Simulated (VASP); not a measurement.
# Lu3Al (Fm-3m) in VASP: single point with PBE

Aim: the single point of Lu3Al with PBE.

All numbers are computed with VASP 6.6.1; they aren't measurements. Logs are shortened: lines on timing, memory, paths and dates and some standing lists are left out, and cuts for length are marked.

### Step 1. The cell of the first run

It takes space group Fm-3m (No. 225, cubic). The conventional cell has a = 7.372 Å, b = 7.372 Å, c = 7.372 Å, α = 90.00°, β = 90.00°, γ = 90.00°. Lu (site symmetry m-3m) has 8 Lu at 3.19 Å as nearest neighbours. Lu (site symmetry -43m) has 4 Lu at 3.19 Å and 4 Al at 3.19 Å as nearest neighbours. Al (site symmetry m-3m) is surrounded by 8 Lu at 3.19 Å.

The cell was built by a generator and needn't be a form met in nature.

### Step 2. Single point, PBE (species swapped into the Rb3Sb type (Fm-3m, No. 225))

Input file INCAR:

```
SYSTEM = Lu3Al
PREC = Accurate
ENCUT = 520
EDIFF = 1E-6
ISMEAR = 0
SIGMA = 0.1
LREAL = .FALSE.
LASPH = .TRUE.
NELM = 100
ALGO = Fast
ISIF = 2
LWAVE = .FALSE.
LCHARG = .FALSE.
GGA = PE
NBANDS = 47
```

Input file KPOINTS:

```
regular mesh
0
G
  12 12 12
  0 0 0
```

Input file POSCAR:

```
Lu3Al
1.0
    0.0000000000      3.6860067547      3.6860067547
    3.6860067547      0.0000000000      3.6860067547
    3.6860067547      3.6860067547      0.0000000000
Lu Al
3 1
Direct
    0.0000000000      0.0000000000      0.0000000000
    0.7500000000      0.7500000000      0.7500000000
    0.2500000000      0.2500000000      0.2500000000
    0.5000000000      0.5000000000      0.5000000000
```

Potentials or basis: VASP PAW PBE potentials, release 64 (Lu, Al).

The run is started by

```
cat potpaw_PBE.64/Lu/POTCAR potpaw_PBE.64/Al/POTCAR > POTCAR
mpirun -np 1 vasp_std > vasp.out
```

OUTCAR:

```text
SYSTEM = Lu3Al
   PREC = Accurate
   ENCUT = 520
   EDIFF = 1E-6
   ISMEAR = 0
   LREAL = .FALSE.
   LASPH = .TRUE.
   NELM = 100
   ISIF = 2
   GGA = PE

 ion  position               nearest neighbor table
   1  0.000  0.000  0.000-   2 3.19   2 3.19   2 3.19   2 3.19   3 3.19   3 3.19   3 3.19   3 3.19

   2  0.750  0.750  0.750-   4 3.19   4 3.19   4 3.19   1 3.19   4 3.19   1 3.19   1 3.19   1 3.19
                             3 3.69   3 3.69   3 3.69   3 3.69   3 3.69   3 3.69
   3  0.250  0.250  0.250-   1 3.19   1 3.19   1 3.19   1 3.19   4 3.19   4 3.19   4 3.19   4 3.19
                             2 3.69   2 3.69   2 3.69   2 3.69   2 3.69   2 3.69
   4  0.500  0.500  0.500-   3 3.19   3 3.19   3 3.19   2 3.19   3 3.19   2 3.19   2 3.19   2 3.19

  LATTYP: Found a face centered cubic cell.
 ALAT       =     7.3720135094

  Lattice vectors:

 A1 = (   0.0000000000,   3.6860067547,   3.6860067547)
 A2 = (   3.6860067547,   0.0000000000,   3.6860067547)
 A3 = (   3.6860067547,   3.6860067547,   0.0000000000)

Analysis of symmetry for initial positions (statically):
=====================================================================
 Subroutine PRICEL returns:
 Original cell was already a primitive cell.

 Routine SETGRP: Setting up the symmetry group for a
 face centered cubic supercell.

 Subroutine GETGRP returns: Found 48 space group operations
 (whereof 48 operations were pure point group operations)
 out of a pool of 48 trial point group operations.

The static configuration has the point symmetry O_h .

Analysis of symmetry for dynamics (positions and initial velocities):
=====================================================================
 Subroutine PRICEL returns:
 Original cell was already a primitive cell.

 Routine SETGRP: Setting up the symmetry group for a
 face centered cubic supercell.

 Subroutine GETGRP returns: Found 48 space group operations
 (whereof 48 operations were pure point group operations)
 out of a pool of 48 trial point group operations.

The dynamic configuration has the point symmetry O_h .

 Subroutine INISYM returns: Found 48 space group operations
 (whereof 48 operations are pure point group operations),
 and found     1 'primitive' translations

----------------------------------------------------------------------------------------

                                     Primitive cell

  volume of cell :     100.1609

  direct lattice vectors                    reciprocal lattice vectors
     0.000000000  3.686006755  3.686006755    -0.135648151  0.135648151  0.135648151
     3.686006755  0.000000000  3.686006755     0.135648151 -0.135648151  0.135648151
     3.686006755  3.686006755  0.000000000     0.135648151  0.135648151 -0.135648151

  length of vectors
     5.212800743  5.212800743  5.212800743     0.234949489  0.234949489  0.234949489

  position of ions in fractional coordinates (direct lattice)
     0.000000000  0.000000000  0.000000000
     0.750000000  0.750000000  0.750000000
     0.250000000  0.250000000  0.250000000
     0.500000000  0.500000000  0.500000000

  ion indices of the primitive-cell ions
   primitive index   ion index
                 1           1
                 2           2
                 3           3
                 4           4

----------------------------------------------------------------------------------------

 KPOINTS: regular mesh

Automatic generation of k-mesh.
 Grid dimensions read from file:
 generate k-points for:   12   12   12

 Generating k-lattice:

  Cartesian coordinates                     Fractional coordinates (reciprocal lattice)
    -0.011304013  0.011304013  0.011304013     0.083333333  0.000000000  0.000000000
     0.011304013 -0.011304013  0.011304013     0.000000000  0.083333333  0.000000000
     0.011304013  0.011304013 -0.011304013     0.000000000  0.000000000  0.083333333

  Length of vectors
     0.019579124  0.019579124  0.019579124

  Shift w.r.t. Gamma in fractional coordinates (k-lattice)
     0.000000000  0.000000000  0.000000000

 Subroutine IBZKPT returns following result:
 ===========================================

 Found     72 irreducible k-points:

 Following reciprocal coordinates:
            Coordinates               Weight
  0.000000  0.000000  0.000000      1.000000
  0.083333  0.000000  0.000000      8.000000
  0.166667  0.000000  0.000000      8.000000
  0.250000  0.000000  0.000000      8.000000
  0.333333  0.000000  0.000000      8.000000
  0.416667  0.000000  0.000000      8.000000
[... 16 lines left out ...]
  0.500000  0.166667  0.000000     24.000000
 -0.416667  0.166667  0.000000     24.000000
 [... further k-points ...]
   k-points           NKPTS =     72   k-points in BZ     NKDIM =     72   number of bands    NBANDS=     47
   number of dos      NEDOS =    301   number of ions     NIONS =      4
   total plane-waves  NPLWV =  64000
   dimension x,y,z NGX =    40 NGY =   40 NGZ =   40
   dimension x,y,z NGXF=    80 NGYF=   80 NGZF=   80
   ions per type =               3   1
   NGX,Y,Z   is equivalent  to a cutoff of  12.76, 12.76, 12.76 a.u.
   NGXF,Y,Z  is equivalent  to a cutoff of  25.51, 25.51, 25.51 a.u.
 SYSTEM =  Lu3Al
   PREC   = accura    normal or accurate (medium, high low for compatibility)
   ISTART =      0    job   : 0-new  1-cont  2-samecut
   ICHARG =      2    charge: 1-file 2-atom 10-const
   ISPIN  =      1    spin polarized calculation?
   LNONCOLLINEAR =      F non collinear calculations
   LSORBIT =      F    spin-orbit coupling
   LASPH  =      T    aspherical Exc in radial PAW
   ENCUT  =  520.0 eV  38.22 Ry    6.18 a.u.   9.69  9.69  9.69*2*pi/ulx,y,z
   NELM   =    100;   NELMIN=  2; NELMDL= -5     # of ELM steps
   EDIFF  = 0.1E-05   stopping-criterion for ELM
   LREAL  =      F    real-space projection
   EDIFFG = 0.1E-04   stopping-criterion for IOM
   NSW    =      0    number of steps for IOM
   IBRION =     -1    ionic relax: 0-MD 1-quasi-New 2-CG
   NFREE  =      0    steps in history (QN), initial steepest desc. (CG)
   ISIF   =      2    stress and relaxation
   ISYM   =      2    0-nonsym 1-usesym 2-fastsym
   POTIM  = 0.5000    time-step for ionic-motion
   TEBEG  =    0.0;   TEEND  =   0.0 temperature during run
   PSTRESS=    0.0 pullay stress
   NELECT =      78.0000    total number of electrons
   NUPDOWN=      -1.0000    fix difference up-down
   EMIN   =  10.00;   EMAX   =-10.00  energy-range for DOS
   EFERMI =   0.00;   METHOD = LEGACY
   ISMEAR =     0;   SIGMA  =   0.10  broadening in eV -4-tet -1-fermi 0-gaus
   EFERMI_NEDOS =   21; number of points for ismear=-14 and -15
   IALGO  =     68    algorithm
   IMIX   =      4    mixing-type and parameters
     AMIX     =   0.40;   BMIX     =  1.00
     AMIX_MAG =   1.60;   BMIX_MAG =  1.00
  volume/ion in A,a.u.               =      25.04       168.98
  Fermi-wavevector in a.u.,A,eV,Ry     =   1.506169  2.846246 30.865411  2.268544
  Thomas-Fermi vector in A             =   2.616921
   LORBIT       =      0    0 simple, 1 ext, 2 COOP (PROOUT), +10 PAW based schemes
   GGA     = PE    functional components
   LHFCALC =     F    Hartree Fock is set to
   AEXX    =    0.0000 exact exchange contribution
   IVDW    =     0    specifies the selected vdW correction
   LEPSILON=     F    determine dielectric tensor
   LRPA    =     F    only Hartree local field effects (RPA)
 non-spin polarized calculation
 RMM-DIIS sequential band-by-band and
 Gauss-broadening in eV      SIGMA  =   0.10
  energy-cutoff  :      520.00
  volume of cell :      100.16
 maximum number of plane-waves:      2733
   NGX = 19   NGY = 19   NGZ = 19

 number of electron      77.9999983 magnetization

 Free energy of the ion-electron system (eV)
  ---------------------------------------------------
  ext. energy  EPLUGINS =         0.00000000
  ---------------------------------------------------
  free energy    TOTEN  =       -17.53170703 eV

  energy without entropy =      -17.50283273  energy(sigma->0) =      -17.51726988

 E-fermi :   3.4273     XC(G=0): -10.7755

 val. band max:        3.4152364889   @ k =  -0.1667   0.2500   0.0833
 cond. band min:       3.4284435417   @ k =   0.4167   0.1667   0.0833
 fundamental gap:      0.0132070528
 Fermi energy:         3.4272588246

 k-point     1 :       0.0000    0.0000    0.0000
  band No.  band energies     occupation
      1     -53.1296      2.00000
      2     -52.8782      2.00000
      3     -52.8726      2.00000
      4     -23.9075      2.00000
      5     -23.9075      2.00000
      6     -23.9075      2.00000
[... 39 lines left out ...]
     46       7.1982      0.00000
     47       8.2258      0.00000

 k-point     2 :       0.0833    0.0000    0.0000
  band No.  band energies     occupation
      1     -53.1293      2.00000
      2     -52.8783      2.00000
      3     -52.8728      2.00000
      4     -23.9113      2.00000
      5     -23.9113      2.00000
      6     -23.9111      2.00000
[... 39 lines left out ...]
     46       7.0523      0.00000
     47       8.2811      0.00000

 k-point     3 :       0.1667    0.0000    0.0000
  band No.  band energies     occupation
      1     -53.1284      2.00000
      2     -52.8786      2.00000
      3     -52.8734      2.00000
      4     -23.9211      2.00000
      5     -23.9211      2.00000
      6     -23.9182      2.00000
[... 39 lines left out ...]
     46       6.7086      0.00000
     47       8.2223      0.00000

 k-point     4 :       0.2500    0.0000    0.0000
  band No.  band energies     occupation
      1     -53.1273      2.00000
      2     -52.8789      2.00000
      3     -52.8743      2.00000
      4     -23.9336      2.00000
      5     -23.9336      2.00000
      6     -23.9224      2.00000
[... 939 lines left out ...]
     46       6.9903      0.00000
     47       7.2378      0.00000

 k-point    23 :       0.5000    0.1667    0.0000
  band No.  band energies     occupation
      1     -53.1246      2.00000
      2     -52.8789      2.00000
      3     -52.8771      2.00000
      4     -23.9723      2.00000
      5     -23.9581      2.00000
      6     -23.9121      2.00000
[... 39 lines left out ...]
     46       7.0326      0.00000
     47       7.3180      0.00000

 k-point    24 :      -0.4167    0.1667    0.0000
  band No.  band energies     occupation
      1     -53.1245      2.00000
      2     -52.8786      2.00000
      3     -52.8775      2.00000
      4     -23.9672      2.00000
      5     -23.9547      2.00000
      6     -23.9215      2.00000
[... 39 lines left out ...]
     46       6.7672      0.00000
     47       7.5021      0.00000

 [... further k-points ...]

------------------------ aborting loop because EDIFF is reached ----------------------------------------

  FORCE on cell =-STRESS in cart. coord.  units (eV):
  Direction    XX          YY          ZZ          XY          YZ          ZX
  --------------------------------------------------------------------------------------
  -------------------------------------------------------------------------------------
  Total        0.0360541      0.0360541      0.0360541      0.0000000      0.0000000     -0.0000000
  in kB        0.5767223      0.5767223      0.5767223      0.0000000      0.0000000     -0.0000000
  external PRESSURE =       0.5767223 kB  Pullay stress =       0.0000000 kB

 VOLUME and BASIS-vectors are now :
 -----------------------------------------------------------------------------
  energy-cutoff  :      520.00
  volume of cell :      100.16
      direct lattice vectors                 reciprocal lattice vectors
     0.000000000  3.686006755  3.686006755    -0.135648151  0.135648151  0.135648151
     3.686006755  0.000000000  3.686006755     0.135648151 -0.135648151  0.135648151
     3.686006755  3.686006755  0.000000000     0.135648151  0.135648151 -0.135648151

 POSITION                                       TOTAL-FORCE (eV/Angst)
 -----------------------------------------------------------------------------------
      0.00000      0.00000      0.00000         0.000000      0.000000     -0.000000
      5.52901      5.52901      5.52901         0.000000      0.000000      0.000000
      1.84300      1.84300      1.84300        -0.000000     -0.000000     -0.000000
      3.68601      3.68601      3.68601         0.000000      0.000000     -0.000000
 -----------------------------------------------------------------------------------
    total drift:                               -0.000000     -0.000000      0.000000

  FREE ENERGIE OF THE ION-ELECTRON SYSTEM (eV)
  ---------------------------------------------------
  free  energy   TOTEN  =       -17.5317070263 eV

  energy  without entropy=      -17.5028327307  energy(sigma->0) =      -17.51726988
```

Wall time 14 min (1 thread of Intel Xeon Platinum 8559C (Emerald Rapids), shared host); peak memory 0.46 GiB.

Results:

```yaml
Free_energy: -17.5317 eV
Pressure: 0.1 GPa
Band_gap_on_the_k_mesh: none (metal or under the smearing width)
```
